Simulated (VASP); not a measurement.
**ScIn in VASP: the effect of functional**

The system is ScIn, a slab with vacuum.

```
In Sc
1.0
     3.19494    0.00000    0.00000
     0.00000    3.19494    0.00000
     0.00000    0.00000   25.94934
In Sc
3 3
Direct
  0.50000 0.50000 0.28902
  0.50000 0.50000 0.45780
  0.50000 0.50000 0.62659
  0.00000 0.00000 0.37341
  0.00000 0.00000 0.54220
  0.00000 0.00000 0.71098
```

Alike in all runs:

| Property | Result |
| --- | --- |
| Program | VASP 6.6.1 |
| Task | work function |
| Cutoff | 520 eV |
| k mesh | 6 × 6 × 1 |
| Occupations | fermi-dirac, width 0.05 eV |
| Spin | no spin polarisation |

```tsv
functional	potentials or basis	largest force (eV/Å)	work function (eV)
LDA	VASP PAW LDA potentials, release 64 (In_d, Sc_sv)	?	?
PBE	VASP PAW PBE potentials, release 64 (In_d, Sc_sv)	0.31	3.75
PBEsol	VASP PAW PBE potentials, release 64 (In_d, Sc_sv)	0.44	3.79
RPBE	VASP PAW PBE potentials, release 64 (In_d, Sc_sv)	0.32	3.66
revPBE	VASP PAW PBE potentials, release 64 (In_d, Sc_sv)	0.32	3.66
PW91	VASP PAW PBE potentials, release 64 (In_d, Sc_sv)	0.31	3.77
```

Task: What does the run with functional LDA give?

Result: Largest force 0.60 eV/Å; work function 3.91 eV.

Caveats: the PAW data sets were made with another functional, which shifts forces and pressure a little (some runs).

Time and hardware: 6 timed runs behind this needed 4.4 to 7.7 min of wall time each (median 5.8 min), on one MPI rank of Intel Xeon Platinum 8175M (Skylake/Cascade Lake). Launch command: `mpirun -np 1 vasp_std > vasp.out`. The hosts were shared with other jobs.
